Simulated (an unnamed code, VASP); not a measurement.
**Cross-check of SnS2 between VASP and the unnamed code**

Aim: how closely do two programs agree when they are given the same cell, functional and k mesh? Of the first pair: The structure shown is the start of the unnamed-code relaxation below; VASP solves that cell, so the two are compared at the walk's first step.

Method: plane waves, with VASP 6.6.1 beside it; PBE, in the unnamed code.

### Step 1. The starting structure

The cell holds 3 atoms: 1 Sn and 2 S. Cell: a = 3.668 Å, b = 3.668 Å, c = 29.711 Å, α = 90.0°, β = 90.0°, γ = 90.0°. Vacuum lies along c. The height across the vacuum is the one that the program set for its solve, not the one typed.

### Step 2. The unnamed code: relaxation, PBE

The unnamed code runs on its default PAW (the set named soft_2) files.

The two programs are compared at the cell with which this relaxation starts, whose forces are those of its first step.

File input.yaml:

```yaml
crystal:
  lattice:
    - [3.66805766, 0.0, 0.0]
    - [0.0, 3.66805766, 0.0]
    - [0.0, 0.0, 18.80997154]
  atoms:
    - { symbol: Sn, position: [0.0, 0.5, 0.5] }
    - { symbol: S, position: [0.0, 0.0, 0.57856416] }
    - { symbol: S, position: [0.5, 0.5, 0.42143584] }
  periodic: [true, true, false]
kpoints:
  mp_grid: { grid: [6, 6, 1] }
scf:
  occupations: { method: fermi_dirac, width: 0.05 }
hamiltonian:
  xc: pbe
  pseudopotentials: { kind: paw }
output:
  forces: true
  stress: true
relax:
  f_tol: 0.02
  max_steps: 50
  cell: {}
```

Started as:

```
> dft run input.yaml --threads 4 --pin off --max-ram 8192MiB --backend cpu --events-out ev --progress --plain --runs-dir out
```

Numbers of over 12 decimals in the logs are rounded to 6 here.

What it wrote:

```text
Warning: crystal.periodic: the lattice vector that does not repeat stood 0.000° off the slab's normal, 18.810 Å along it as the deck builds it. The run solves the slab on a vector along the normal, 29.711 Å long, with every atom where it was (on the deck's vector they left 15.85 Å outside them, and the widest stretch free of ions among them is 1.48 Å). A fractional position that the run reports is one of the run's ce [...]
crystal.periodic: the lattice vector that does not repeat stood 0.000° off the slab's normal, 18.810 Å along it as the deck builds it. The run solves the slab on a vector along the normal, 29.711 Å long, with every atom where it was (on the deck's vector they left 15.85 Å outside them, and the widest stretch free of ions among them is 1.48 Å). A fractional position that the run reports is one of the run's cell, which [...]
Engine: dft, x86_64-unknown-linux-gnu
Pseudopotentials: kind: paw
Pseudopotential: Sn, paw, valence charge 14, recommended cutoff 420 eV (normal), Sn.paw
Pseudopotential: S, paw, valence charge 6, recommended cutoff 420 eV (normal), S.paw
Functional definition: PBE
  parameter kappa = 0.804
  parameter beta = 0.066725
  exchange = pbe_x(kappa = kappa, mu = beta*pi^2/3)
  correlation = pbe_c(beta = beta)
Crystal: 3 atoms, lattice volume = 399.753 Å³
Basis set: ecut = 420 eV, 7819 PW (Γ), exchange–correlation on 50×50×400 points (8 copies of the dense FFT grid, shifted against one another)
Bands: 17, of which v1, the nominal top of the filled ones, is band 13 counted from 1 (12 counted from 0)
Symmetry: 8 space group operations
Space group: P-4m2 (ITA 115), of the structure as read, at distance tolerance 7.4e-5 Å
k-points: 10 of 36
Non-local potential: Sn, projectors of the file, l = 0: 2, l = 1: 2, l = 2: 2, l = 3: 2
Non-local potential: S, projectors of the file, l = 0: 2, l = 1: 2, l = 2: 2
PAW form: soft (Blöchl's): semilocal exchange-correlation on the pseudo side does not see the compensation charge
PAW one-centre angular grid: Sn, 590 points (default); XC on 64 Gauss nodes
PAW one-centre angular grid: S, 110 points (default); XC on 64 Gauss nodes
Initial density: superposition of atomic densities (neutral atoms: chi_scale 0, normalization atom), corrected by the library's trained network
Initial wavefunctions: pseudopotential atomic-orbital guess
Functional: x = pbe(κ = 0.804, μ = 0.219515), c = pbe(β = 0.066725)
SCF iter   1: F=—  HF=-7829.052467 eV  |F-HF|=—  |Δ(HF+E_count)|=         —  Δρ=6.12e-4  dr2=2.47e-3  ethr=1.77e-3  ⟨swp⟩=13.1  Hψ=1589  notcnv=0
preconditioner: auto → Resta (q_TF=auto, 1.730 Å⁻¹)  ε∞=1.6  [insulator: Δε(μ)=1.805 eV  Ē_g=9.773 eV  σ=0.050 eV  W_gap=1.00  n_scr=28 (ndim 8)  ℏωp=7.4 eV  f_vac=0.777  D(μ)=0.00/eV (n_scr^D=0)  ε∞_Penn≈1.6  vacuum switching on, ρ_ref=6.9e-3 e/Å³]
SCF iter   2: F=—  HF=-7829.052596 eV  |F-HF|=—  |Δ(HF+E_count)|=   1.29e-4  Δρ=3.27e-4  dr2=4.87e-4  ethr=9.49e-6  ⟨swp⟩=3.9  Hψ=506  notcnv=0
[...]
SCF iter   2: F=—  HF=-7829.205291 eV  |F-HF|=—  |Δ(HF+E_count)|=   1.11e-2  Δρ=1.04e-3  dr2=4.02e-3  ethr=1.55e-4  ⟨swp⟩=2.3  Hψ=270  notcnv=0
SCF iter   3: F=—  HF=-7829.205179 eV  |F-HF|=—  |Δ(HF+E_count)|=   1.12e-4  Δρ=4.64e-4  dr2=8.11e-4  ethr=1.55e-5  ⟨swp⟩=2.6  Hψ=274  notcnv=0
SCF iter   4: F=—  HF=-7829.205192 eV  |F-HF|=—  |Δ(HF+E_count)|=   1.33e-5  Δρ=1.52e-4  dr2=8.20e-5  ethr=3.12e-6  ⟨swp⟩=2.5  Hψ=242  notcnv=0
SCF iter   5: F=—  HF=-7829.205111 eV  |F-HF|=—  |Δ(HF+E_count)|=   8.09e-5  Δρ=3.19e-5  dr2=3.20e-6  ethr=3.16e-7  ⟨swp⟩=3.0  Hψ=286  notcnv=0
SCF iter   6: F=-7829.205114 eV  HF=-7829.205114 eV  |F-HF|=6.90e-8  |Δ(HF+E_count)|=   2.96e-6  Δρ=4.83e-6  dr2=1.05e-7  ethr=1.15e-9  ⟨swp⟩=5.1  Hψ=943  notcnv=0
SCF 2 converged in 6 iterations: F = -7829.205114 eV  dr2 = 1.05e-7
relax step   2: F+E_penalty+E_count = -7829.20511396 eV  Δ(F+E_penalty+E_count) = -1.517e-1 eV  max|allowed force component| = 2.414e-1 eV/Å  Δτ_max = 0.1047 Å  P = +0.611 N/m  Ω = 411.076 Å³  energy of the carried Pulay correction = -5.739e-4 eV  fix = [c, alpha, beta]  reactions: c +0.000 N/m  (6 SCF iters, dr2 threshold 3.00e-7 eV, accepted)
[...]
relax step   3: F+E_penalty+E_count = -7829.22286341 eV  Δ(F+E_penalty+E_count) = -1.775e-2 eV  max|allowed force component| = 2.988e-2 eV/Å  Δτ_max = 0.0343 Å  P = +0.242 N/m  Ω = 421.251 Å³  energy of the carried Pulay correction = -1.076e-3 eV  fix = [c, alpha, beta]  reactions: c +0.000 N/m  (5 SCF iters, dr2 threshold 3.00e-7 eV, accepted)
[...]
relax step   4: F+E_penalty+E_count = -7829.22412431 eV  Δ(F+E_penalty+E_count) = -1.261e-3 eV  max|allowed force component| = 4.860e-3 eV/Å  Δτ_max = 0.0096 Å  P = +0.037 N/m  Ω = 425.466 Å³  energy of the carried Pulay correction = -1.281e-3 eV  fix = [c, alpha, beta]  reactions: c +0.000 N/m  (5 SCF iters, dr2 threshold 8.69e-8 eV, accepted)
[...]
relax step   5: F+E_penalty+E_count = -7829.22530515 eV  Δ(F+E_penalty+E_count) = -1.181e-3 eV  max|allowed force component| = 3.790e-3 eV/Å  Δτ_max = 0.0000 Å  P = +0.036 N/m  Ω = 425.466 Å³  fix = [c, alpha, beta]  reactions: c +0.000 N/m  stress off target by 3.61e-2 N/m on what of the cell is left free  SCF on the basis re-selected at this cell (its energy is not comparable with the rows above)  (6 SCF iters)
basis re-selected at this cell: Δ(F+E_penalty+E_count) = -1.181e-3 eV, ΔP = -0.001 N/m vs the last step (what re-selecting the basis moved, of the pressure what is left beyond the Pulay correction that the steps carried, after the strain that the cell walked since its last selection, with what the two solves' SCF thresholds leave and, on support functions, any second-order correction that the steps lacked; it is no measure of the basis error at this ecutwfc). The dense FFT grid was sized anew with the basis: this SCF ran on 27×27×200 points, the steps before it on 25×25×200, so part of this shift can come from that change (see relax.cell in the input reference). [rest of the remark cut]
SCF converged after 6 iterations
Free energy (F): -7829.225305 eV
Harris-Foulkes:  -7829.225305 eV  (|F-HF|=1.61e-10)
Internal energy: -7829.225305 eV  (E = F + TS)
E sigma→0 (E₀):  -7829.225305 eV
Entropy (-TS):   -0.000000 eV (-0.000 meV/atom)
Fermi energy:    -5.374577 eV
--- Per-component energies (eV) ---
  E_band       = -453.654476
  E_kinetic    = 397.580877
  E_local      = -27430.866613  (includes V_loc(G=0)·N_el)
  E_nonlocal   = 26.598535
  E_hartree    = 13596.491552
  E_xc         = -573.536677
  E_vxc        = -266.906857  (∫ρ·V_xc dr)
  E_paw        = -5341.964062  (= ΣΔE_a)
  E_vpaw       = -373.043582  (= ΣTr[D̂ρ^β])
  E_aug_tail   = 0.000003  (compensation charges beyond the density's cutoff)
  E_ewald      = 11496.471081
  E_smearing   = -0.000000  (= −TS)
  E_closure    = 0.000000  (closes the sum)
  Σ components = -7829.225305   (vs F -7829.225305, Δ=0.00e0)
--- Forces (eV/Å), atoms counted from 1 ---
  atom   1  Sn     0.00000000    -0.00000000    -0.00000000
  atom   2  S      0.00000000    -0.00000000     0.00378956
  atom   3  S      0.00000000    -0.00000000    -0.00378956
  max |Σ_I F_I| component: 1.08e-16 eV/Å
--- 2D stress c σ (N/m, compression-positive) ---
        0.036089      -0.000000       0.000000
       -0.000000       0.036089      -0.000000
        0.000000      -0.000000       0.000000
  P = ½ c Tr σ = 0.0361 N/m
--- Relaxed structure (4 steps of the walk, 4 accepted, 1 SCFs on fresh bases) ---
  F+E_penalty+E_count = -7829.22530515 eV   max|allowed force component| = 3.790e-3 eV/Å   (the final SCF, on the basis selected at the relaxed cell)
  cell:  # Å, volume = 425.4664 Å³
    - [3.784189, 0, 0]
    - [0, 3.784189, 0.0]
    - [0, 0.0, 29.711158]
  atoms:
    - { symbol: Sn, position: [0, 0.500000, 0.316547] }
    - { symbol: S, position: [0, 0, 0.368333] }
    - { symbol: S, position: [0.500000, 0.500000, 0.264762] }
```

Wall time 6.7 s (4 threads of Intel Xeon Platinum 8559C (Emerald Rapids), shared host); peak memory 0.66 GiB.

### Step 3. VASP: single point, PBE, start cell, pair 1

The same cell, functional, mesh and smearing now go to VASP, with its own data sets.

Lines of VASP's logs that name or quote its potential files are left out.

File INCAR:

```
SYSTEM = SnS2
PREC = Accurate
ENCUT = 400
EDIFF = 1E-06
NELM = 120
ISMEAR = -1
SIGMA = 0.05
LREAL = .FALSE.
ALGO = Normal
GGA = PE
NBANDS = 19
LORBIT = 11
LWAVE = .FALSE.
LCHARG = .FALSE.
ISIF = 2
LDIPOL = .TRUE.
IDIPOL = 3
DIPOL = 0.5 0.5 0.317
LVHAR = .TRUE.
LASPH = .TRUE.
GGA_COMPAT = .FALSE.
EFERMI = MIDGAP
NELMDL = -8
```

File POSCAR:

```
SnS2
1.0
    3.6680580000      0.0000000000      0.0000000000
    0.0000000000      3.6680580000      0.0000000000
    0.0000000000      0.0000000000     29.7111580000
Sn S
1 2
Direct
    0.0000000000      0.5000000000      0.3165472716
    0.0000000000      0.0000000000      0.3662858076
    0.5000000000      0.5000000000      0.2668087357
```

File KPOINTS:

```
Automatic mesh
0
Gamma
6 6 1
0 0 0
```

Potentials, in the order of the species: Sn_d and S (PBE family, release 64).

Started as:

```
> mpirun -np 1 vasp_std
```

What it wrote:

```text
[banner, memory and clock lines left out]
running    1 mpi-ranks, on    1 nodes
 distrk:  each k-point on    1 cores,    1 groups
 distr:  one band on    1 cores,    1 groups

 POSCAR found type information on POSCAR SnS
 POSCAR found :  2 types and       3 ions
 LDA part: xc-table for (Slater+PW92), standard interpolation
 POSCAR, INCAR and KPOINTS ok, starting setup
 FFT: planning ... GRIDC
 FFT: planning ... GRID_SOFT
 FFT: planning ... GRID
 WAVECAR not read
 entering main loop
       N       E                     dE             d eps       ncg     rms          rms(c)
DAV:   1     0.173438941054E+03    0.17344E+03   -0.94086E+03   460   0.836E+02
DAV:   2     0.105012765051E+02   -0.16294E+03   -0.15827E+03   491   0.212E+02
DAV:   4    -0.135498569651E+02   -0.53786E+00   -0.53738E+00   476   0.173E+01
DAV:   5    -0.135663753839E+02   -0.16518E-01   -0.16517E-01   589   0.303E+00
DAV:   6    -0.135667021204E+02   -0.32674E-03   -0.32672E-03   525   0.347E-01
DAV:   7    -0.135667083577E+02   -0.62373E-05   -0.62371E-05   597   0.512E-02
DAV:   8    -0.135667084558E+02   -0.98127E-07   -0.98117E-07   432   0.616E-03    0.978E+00
DAV:   9    -0.128729449514E+02    0.69376E+00   -0.14938E+00   574   0.128E+01    0.737E+00
DAV:  10    -0.128307588227E+02    0.42186E-01   -0.74324E-01   520   0.557E+00    0.103E+00
DAV:  11    -0.128083998949E+02    0.22359E-01   -0.14069E-01   579   0.358E+00    0.849E-01
DAV:  12    -0.128094549308E+02   -0.10550E-02   -0.83742E-03   425   0.550E-01    0.127E-01
DAV:  13    -0.128093767222E+02    0.78209E-04   -0.12708E-03   586   0.394E-01    0.768E-02
DAV:  14    -0.128095115477E+02   -0.13483E-03   -0.32816E-04   474   0.108E-01    0.219E-02
DAV:  15    -0.128095307880E+02   -0.19240E-04   -0.16400E-05   597   0.314E-02    0.312E-02
DAV:  16    -0.128096157483E+02   -0.84960E-04   -0.35061E-05   439   0.399E-02    0.125E-02
DAV:  17    -0.128096493386E+02   -0.33590E-04   -0.21838E-06   414   0.103E-02    0.693E-03
DAV:  18    -0.128097754761E+02   -0.12614E-03   -0.12292E-05   401   0.246E-02    0.111E-02
DAV:  19    -0.128098000288E+02   -0.24553E-04   -0.25343E-06   417   0.102E-02    0.655E-03
DAV:  20    -0.128098214751E+02   -0.21446E-04   -0.85148E-07   389   0.722E-03    0.217E-03
DAV:  21    -0.128098273112E+02   -0.58361E-05   -0.94118E-08   394   0.179E-03    0.149E-03
DAV:  22    -0.128098356415E+02   -0.83303E-05   -0.20666E-07   372   0.200E-03    0.875E-04
DAV:  23    -0.128098388010E+02   -0.31594E-05   -0.51771E-08   374   0.932E-04    0.813E-04
DAV:  24    -0.128098403977E+02   -0.15967E-05   -0.27184E-08   363   0.849E-04    0.306E-04
DAV:  25    -0.128098411148E+02   -0.71709E-06   -0.59955E-09   363   0.464E-04
   1 F= -.12809841E+02 E0= -.12809841E+02  d E =-.173208E-08
```

Hardware: 1 MPI rank of AMD EPYC 9R45 (Zen 5), shared host.

(Part 1 of 2 ends here.)

[Lines on the potential files, build, host, timing and source positions are cut from VASP's logs without a mark.]

[Logs are printed without paths, hosts, clocks, repeated set-up lines and the standing remarks that a program may print on its own settings, such as how far it seeks lower states.]

[Hosts, paths, dates, database ids (printed as entryN), source tags and the programs' standing remarks are cut or masked in the printed files.]

[VASP runs that did not converge can be left out without a line of their own.]
